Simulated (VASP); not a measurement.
# H-terminated Si(111): relaxation, ionisation energy and affinity

Where do the bulk band edges lie against the vacuum outside H-terminated Si(111)?

Main program and level: VASP 6.6.1; PBE; plane waves and PAW (Si), in the first sound run; inputs show where later runs differ.

The experiments to compare with:

“Periodic corner holes on the Si(111)-7×7 surface can trap silver atoms” (2022, pmc:9142567) quotes from earlier work for Si, diamond cubic (bulk crystal): lattice constant a (cubic lattice parameter, quoted experimental value) 5.431 Å [literature experimental value quoted without source or temperature in the computational …].

“Enhanced near-infrared absorber: two-step fabricated structured black silicon and its device application” (2018, pmc:6179974) reports for Si, diamond cubic, by absorptance spectroscopy with Tauc analysis (unstructured n-type silicon wafer, reference for black silicon, 300 K): band gap (indirect optical gap from Tauc plot of Kubelka-Munk function) 1.12 eV [Extrapolated Tauc tangent of Kubelka-Munk function at room temperature; phonon-assisted …].

### 1. The starting structure

Symmetry: Fd-3m, No. 227, cubic system. The conventional cell has a = 5.430 Å, b = 5.430 Å, c = 5.430 Å, α = 90.00°, β = 90.00°, γ = 90.00°. Si has 4 Si at 2.35 Å nearest.

Coordinates:

```xyz
2
Lattice="0.0000 2.7150 2.7150 2.7150 0.0000 2.7150 2.7150 2.7150 0.0000" Properties=species:S:1:pos:R:3 pbc="T T T"
Si    0.0000    0.0000    0.0000
Si    1.3575    1.3575    1.3575
```

### 2. Relaxing the bulk crystal

First cell and atoms are relaxed at a raised cutoff, so that later runs start from this functional's own cell.

Contents of INCAR:

```
SYSTEM = Si
PREC = Accurate
ENCUT = 350
EDIFF = 1E-06
NELM = 120
ISMEAR = 0
SIGMA = 0.03
LREAL = .FALSE.
ALGO = Normal
GGA = PE
NBANDS = 10
LORBIT = 11
LWAVE = .FALSE.
LCHARG = .FALSE.
KPAR = 4
IBRION = 2
NSW = 40
ISIF = 3
EDIFFG = -0.02
POTIM = 0.4
```

Contents of POSCAR:

```
Si
1.0
    0.0000000000      2.7150000000      2.7150000000
    2.7150000000      0.0000000000      2.7150000000
    2.7150000000      2.7150000000      0.0000000000
Si
2
Direct
    0.0000000000      0.0000000000      0.0000000000
    0.2500000000      0.2500000000      0.2500000000
```

Contents of KPOINTS:

```
Automatic mesh
0
Gamma
6 6 6
0 0 0
```

PAW data sets: Si (PBE family, release 64).

Command:

```bash
$ mpirun -np 4 vasp_std
```

The log of the run:

```text
[banner, memory and clock lines left out]
running    4 mpi-ranks, on    1 nodes
 distrk:  each k-point on    1 cores,    4 groups
 distr:  one band on    1 cores,    1 groups

 POSCAR found type information on POSCAR Si
 POSCAR found :  1 types and       2 ions
 LDA part: xc-table for (Slater+PW92), standard interpolation
 POSCAR, INCAR and KPOINTS ok, starting setup
 FFT: planning ... GRIDC
 FFT: planning ... GRID_SOFT
 FFT: planning ... GRID
 WAVECAR not read
 entering main loop
       N       E                     dE             d eps       ncg     rms          rms(c)
DAV:   1     0.281294335437E+01    0.28129E+01   -0.25663E+03   320   0.441E+02
DAV:   2    -0.105494209677E+02   -0.13362E+02   -0.12214E+02   444   0.698E+01
DAV:   3    -0.109990186863E+02   -0.44960E+00   -0.44837E+00   404   0.112E+01
DAV:   4    -0.110029602080E+02   -0.39415E-02   -0.39409E-02   412   0.123E+00
DAV:   5    -0.110029775018E+02   -0.17294E-04   -0.17293E-04   402   0.748E-02    0.492E+00
DAV:   6    -0.108753570669E+02    0.12762E+00   -0.76370E-02   354   0.121E+00    0.301E+00
DAV:   7    -0.108171942994E+02    0.58163E-01   -0.14569E-01   364   0.180E+00    0.188E-01
DAV:   8    -0.108184341657E+02   -0.12399E-02   -0.50163E-03   352   0.415E-01    0.824E-02
DAV:   9    -0.108186445653E+02   -0.21040E-03   -0.20580E-04   408   0.916E-02    0.587E-02
DAV:  10    -0.108186679977E+02   -0.23432E-04   -0.20581E-05   366   0.277E-02    0.464E-03
DAV:  11    -0.108186688095E+02   -0.81180E-06   -0.19429E-06   380   0.778E-03
   1 F= -.10818669E+02 E0= -.10818669E+02  d E =-.108187E+02
 curvature:   0.00 expect dE= 0.000E+00 dE for cont linesearch  0.000E+00
 trial: gam= 0.00000 g(F)=  0.129E-47 g(S)=  0.146E-01 ort = 0.000E+00 (trialstep = 0.100E+01)
 search vector abs. value=  0.146E-01
 bond charge predicted
       N       E                     dE             d eps       ncg     rms          rms(c)
DAV:   1    -0.108278676104E+02   -0.91996E-02   -0.17069E-01   338   0.190E+00    0.387E-01
DAV:   2    -0.108249025550E+02    0.29651E-02   -0.29463E-03   340   0.301E-01    0.243E-01
DAV:   3    -0.108233070420E+02    0.15955E-02   -0.30208E-03   340   0.233E-01    0.768E-02
DAV:   4    -0.108233086139E+02   -0.15719E-05   -0.50335E-05   362   0.485E-02    0.668E-02
DAV:   5    -0.108233009311E+02    0.76828E-05   -0.92248E-06   346   0.176E-02    0.158E-02
DAV:   6    -0.108233011079E+02   -0.17679E-06   -0.13458E-07   188   0.268E-03
   2 F= -.10823301E+02 E0= -.10823301E+02  d E =-.463230E-02
 trial-energy change:   -0.004632  1 .order   -0.004820   -0.014626    0.004986
 step:   0.7346(harm=  0.7458)  dis= 0.00000  next Energy=   -10.823966 (dE=-0.530E-02)
 bond charge predicted
       N       E                     dE             d eps       ncg     rms          rms(c)
DAV:   1    -0.108242744298E+02   -0.97350E-03   -0.12195E-02   336   0.511E-01    0.104E-01
DAV:   2    -0.108240678051E+02    0.20662E-03   -0.21042E-04   340   0.802E-02    0.647E-02
DAV:   3    -0.108239607834E+02    0.10702E-03   -0.21395E-04   334   0.621E-02    0.211E-02
DAV:   4    -0.108239614904E+02   -0.70701E-06   -0.35575E-06   338   0.130E-02
   3 F= -.10823961E+02 E0= -.10823961E+02  d E =-.529268E-02
 curvature:  -0.37 expect dE=-0.569E-07 dE for cont linesearch -0.569E-07
 trial: gam=-0.00322 g(F)=  0.223E-46 g(S)=  0.153E-06 ort = 0.473E-04 (trialstep = 0.947E+00)
 search vector abs. value=  0.102E-09
 reached required accuracy - stopping structural energy minimisation
```

The job ended after 1.6 s (4 MPI ranks of AMD EPYC 9R45, shared host; peak memory 0.4 GiB).

The logs omit lines about the potential files and the build; timing stands in the text.

OUTCAR, selected parts (step 2):

```text
ion  position               nearest neighbor table
   1  0.000  0.000  0.000-   2 2.35   2 2.35   2 2.35   2 2.35
   2  0.250  0.250  0.250-   1 2.35   1 2.35   1 2.35   1 2.35

  LATTYP: Found a face centered cubic cell.
 ALAT       =     5.4300000000

 Subroutine GETGRP returns: Found 48 space group operations
 (whereof 24 operations were pure point group operations)

The static configuration has the point symmetry T_d .
 The point group associated with its full space group is O_h .

 Found     16 irreducible k-points:

   k-points           NKPTS =     16   k-points in BZ     NKDIM =     16   number of bands    NBANDS=     10

   dimension x,y,z NGX =    24 NGY =   24 NGZ =   24
   dimension x,y,z NGXF=    48 NGYF=   48 NGZF=   48

   ENCUT  =  350.0 eV  25.72 Ry    5.07 a.u.   5.86  5.86  5.86*2*pi/ulx,y,z

   NELECT =       8.0000    total number of electrons

 k-points in reciprocal lattice and weights: Automatic mesh
   0.00000000  0.00000000  0.00000000       0.005
   0.16666667  0.00000000  0.00000000       0.037
   0.33333333  0.00000000  0.00000000       0.037
   0.50000000  0.00000000  0.00000000       0.019
   0.16666667  0.16666667  0.00000000       0.028
   0.33333333  0.16666667  0.00000000       0.111
   0.50000000  0.16666667  0.00000000       0.111
  -0.33333333  0.16666667  0.00000000       0.111
  -0.16666667  0.16666667  0.00000000       0.056
[...]
-0.33333333  0.33333333  0.16666667       0.111
  -0.33333333  0.50000000  0.16666667       0.056

 average (electrostatic) potential at core
       1 -83.4692       2 -83.4692

 E-fermi :   5.8092

 k-point     1 :       0.0000    0.0000    0.0000
  band No.  band energies     occupation
      1      -6.1921      2.00000
      2       5.6251      2.00000
      3       5.6251      2.00000
      4       5.6251      2.00000
      5       8.1791      0.00000
      6       8.1791      0.00000
      7       8.1791      0.00000
      8       8.7589      0.00000
      9      13.3339      0.00000
    ...

 k-point     2 :       0.1667    0.0000    0.0000
  band No.  band energies     occupation
      1      -5.8374      2.00000
      2       3.2608      2.00000
      3       5.1838      2.00000
      4       5.1838      2.00000
      5       7.9099      0.00000
      6       8.8159      0.00000
      7       8.8159      0.00000
      8      10.9040      0.00000
      9      12.7126      0.00000
    ...

 k-point     3 :       0.3333    0.0000    0.0000
  band No.  band energies     occupation
      1      -4.8418      2.00000
      2       0.3535      2.00000
      3       4.6414      2.00000
      4       4.6414      2.00000
      5       7.3169      0.00000
      6       9.1270      0.00000
      7       9.1270      0.00000
      8      13.4083      0.00000
      9      13.5812      0.00000
    ...

  Total        0.0016253      0.0016253      0.0016253      0.0000000      0.0000000      0.0000000
  in kB        0.0636891      0.0636891      0.0636891      0.0000000      0.0000000      0.0000000
  external PRESSURE =       0.0636891 kB  Pullay stress =       0.0000000 kB

  energy-cutoff  :      350.00
  volume of cell :       40.89
      direct lattice vectors                 reciprocal lattice vectors
    -0.000000000  2.734344327  2.734344327    -0.182859194  0.182859194  0.182859194
     2.734344327  0.000000000  2.734344327     0.182859194 -0.182859194  0.182859194
     2.734344327  2.734344327  0.000000000     0.182859194  0.182859194 -0.182859194

 POSITION                                       TOTAL-FORCE (eV/Angst)
 -----------------------------------------------------------------------------------
      0.00000      0.00000      0.00000        -0.000000     -0.000000     -0.000000
      1.36717      1.36717      1.36717         0.000000      0.000000      0.000000
 -----------------------------------------------------------------------------------
    total drift:                               -0.000000      0.000000      0.000000

  FREE ENERGIE OF THE ION-ELECTRON SYSTEM (eV)
  ---------------------------------------------------
  free  energy   TOTEN  =       -10.8239614904 eV

  energy  without entropy=      -10.8239614904  energy(sigma->0) =      -10.82396149

 reached required accuracy - stopping structural energy minimisation

 total charge
# of ion       s       p       d       tot
------------------------------------------
    1        0.748   0.933   0.000   1.681
    2        0.748   0.933   0.000   1.681
--------------------------------------------------
tot          1.497   1.865   0.000   3.362

[... 3 further parts left out ...]
```

The run keeps the 48 symmetry operations of its start, so it cannot find a distortion of lower symmetry.

The steps of the relaxation:

```csv
step,energy less that of the first step (eV),largest force (eV/Å),pressure (GPa),volume (Å³)
1,0.0000,0.0000,2.01,40.03
2,-0.0046,0.0000,-0.67,41.20
3,-0.0053,0.0000,0.01,40.89
```

```csv
"conventional cell, symmetrised",before,after,change
a (Å),5.430,5.469,+0.7 %
b (Å),5.430,5.469,+0.7 %
c (Å),5.430,5.469,+0.7 %
volume (Å³/atom),20.01,20.44,+2.2 %
```

The relaxed structure:

```xyz
2
Lattice="0.0000 2.7343 2.7343 2.7343 0.0000 2.7343 2.7343 2.7343 0.0000" Properties=species:S:1:pos:R:3 pbc="T T T"
Si    0.0000    0.0000    0.0000
Si    1.3672    1.3672    1.3672
```

This step gave:

```
electronic cycles   : 21
electrons           : 8
free energy (TOTEN) : -10.82 eV
Fermi energy        : 5.809 eV
```

The run ended after 3 ionic steps, 0.005 eV below its first step, once forces and stress met EDIFFG = -0.02.

### 3. Band edges of the bulk

A static bulk run at the slab's cutoff gives the band edges and the core potentials that tie them to the slab.

Contents of INCAR:

```
SYSTEM = Si
PREC = Normal
ENCUT = 320
EDIFF = 1E-06
NELM = 120
ISMEAR = 0
SIGMA = 0.03
LREAL = .FALSE.
ALGO = Normal
GGA = PE
NBANDS = 10
LORBIT = 11
LWAVE = .FALSE.
LCHARG = .FALSE.
KPAR = 4
```

Contents of POSCAR:

```
Si
1.0
    0.0000000000      2.7343443266      2.7343443266
    2.7343443266      0.0000000000      2.7343443266
    2.7343443266      2.7343443266      0.0000000000
Si
2
Direct
    0.0000000000      0.0000000000      0.0000000000
    0.2500000000      0.2500000000      0.2500000000
```

Contents of KPOINTS:

```
Automatic mesh
0
Gamma
14 14 14
0 0 0
```

Command:

```bash
$ mpirun -np 4 vasp_std
```

The log of the run:

```text
[... set-up lines as in an earlier step ...]
 entering main loop
       N       E                     dE             d eps       ncg     rms          rms(c)
DAV:   1     0.204082740002E+01    0.20408E+01   -0.24607E+03  2088   0.419E+02
DAV:   2    -0.106834070921E+02   -0.12724E+02   -0.12328E+02  2944   0.687E+01
DAV:   3    -0.110114748161E+02   -0.32807E+00   -0.32755E+00  2566   0.100E+01
DAV:   4    -0.110137772864E+02   -0.23025E-02   -0.23023E-02  2606   0.108E+00
DAV:   5    -0.110137959580E+02   -0.18672E-04   -0.18671E-04  2598   0.817E-02    0.482E+00
DAV:   6    -0.108980870169E+02    0.11571E+00   -0.68568E-02  2314   0.114E+00    0.294E+00
DAV:   7    -0.108445061982E+02    0.53581E-01   -0.13287E-01  2368   0.171E+00    0.171E-01
DAV:   8    -0.108456865830E+02   -0.11804E-02   -0.48134E-03  2318   0.402E-01    0.798E-02
DAV:   9    -0.108458899261E+02   -0.20334E-03   -0.19814E-04  2656   0.889E-02    0.566E-02
DAV:  10    -0.108459132954E+02   -0.23369E-04   -0.21545E-05  2374   0.281E-02    0.490E-03
DAV:  11    -0.108459139173E+02   -0.62191E-06   -0.15919E-06  2580   0.710E-03
   1 F= -.10845914E+02 E0= -.10845914E+02  d E =-.965928E-13
```

Elapsed: 1.6 s, on 4 MPI ranks; peak memory 0.39 GiB; 4.8 s of CPU time.

Parts of OUTCAR (step 3):

```text
  LATTYP: Found a face centered cubic cell.
 ALAT       =     5.4686886532

 Found    104 irreducible k-points:

   k-points           NKPTS =    104   k-points in BZ     NKDIM =    104   number of bands    NBANDS=     10

   dimension x,y,z NGX =    18 NGY =   18 NGZ =   18
   dimension x,y,z NGXF=    36 NGYF=   36 NGZF=   36

   ENCUT  =  320.0 eV  23.52 Ry    4.85 a.u.   5.64  5.64  5.64*2*pi/ulx,y,z

   NELECT =       8.0000    total number of electrons

 E-fermi :   5.7481

 k-point     1 :       0.0000    0.0000    0.0000
  band No.  band energies     occupation
      1      -6.1990      2.00000
      2       5.6171      2.00000
      3       5.6171      2.00000
      4       5.6171      2.00000
      5       8.1761      0.00000
      6       8.1761      0.00000
      7       8.1761      0.00000
      8       8.7497      0.00000
      9      13.3425      0.00000
    ...

 k-point     2 :       0.0714    0.0000    0.0000
  band No.  band energies     occupation
      1      -6.1333      2.00000
      2       4.9510      2.00000
      3       5.5113      2.00000
      4       5.5113      2.00000
      5       8.2048      0.00000
      6       8.3318      0.00000
      7       8.3319      0.00000
      8       9.2769      0.00000
      9      13.1370      0.00000
    ...

  Total       -0.0203462     -0.0203462     -0.0203462      0.0000000     -0.0000000      0.0000000
  in kB       -0.7972664     -0.7972664     -0.7972664      0.0000000     -0.0000000      0.0000000
  external PRESSURE =      -0.7972664 kB  Pullay stress =       0.0000000 kB

  energy-cutoff  :      320.00
  volume of cell :       40.89
      direct lattice vectors                 reciprocal lattice vectors
     0.000000000  2.734344327  2.734344327    -0.182859194  0.182859194  0.182859194
     2.734344327  0.000000000  2.734344327     0.182859194 -0.182859194  0.182859194
     2.734344327  2.734344327  0.000000000     0.182859194  0.182859194 -0.182859194

 POSITION                                       TOTAL-FORCE (eV/Angst)
 -----------------------------------------------------------------------------------
      0.00000      0.00000      0.00000        -0.000000     -0.000000     -0.000000
      1.36717      1.36717      1.36717         0.000000      0.000000      0.000000
 -----------------------------------------------------------------------------------
    total drift:                               -0.000000     -0.000000     -0.000000

  FREE ENERGIE OF THE ION-ELECTRON SYSTEM (eV)
  ---------------------------------------------------
  free  energy   TOTEN  =       -10.8459139173 eV

  energy  without entropy=      -10.8459139173  energy(sigma->0) =      -10.84591392

 total charge
# of ion       s       p       d       tot
------------------------------------------
    1        0.751   0.930   0.000   1.682
    2        0.751   0.930   0.000   1.682
--------------------------------------------------
tot          1.503   1.861   0.000   3.364

[... 2 parts as in an earlier step ...]

[... 7 further parts left out ...]
```

The gap is read on the k-mesh alone, so it is an upper bound where the band edges lie off the mesh.

This step gave:

| Item | Value |
| --- | --- |
| electronic cycles | 11 |
| free energy (TOTEN) | -10.85 eV |
| Fermi energy | 5.748 eV |
| metallic | no |
| gap on the k-mesh | 0.6138 eV |
| least direct gap on the k-mesh | 2.559 eV |

(Continued in part 2 of 3.)

[Lines on the potential files, build, host, timing and source positions are cut from VASP's logs without a mark.]

[Logs are printed without paths, hosts, clocks, repeated set-up lines and the standing remarks that a program may print on its own settings, such as how far it seeks lower states.]

[Hosts, paths, dates, database ids (printed as entryN), source tags and the programs' standing remarks are cut or masked in the printed files.]

[Runs that stopped without an error message from VASP are left out.]

[In band tables of VASP the shares of atoms and orbitals are scaled to a sum of 1 inside the atoms' spheres.]
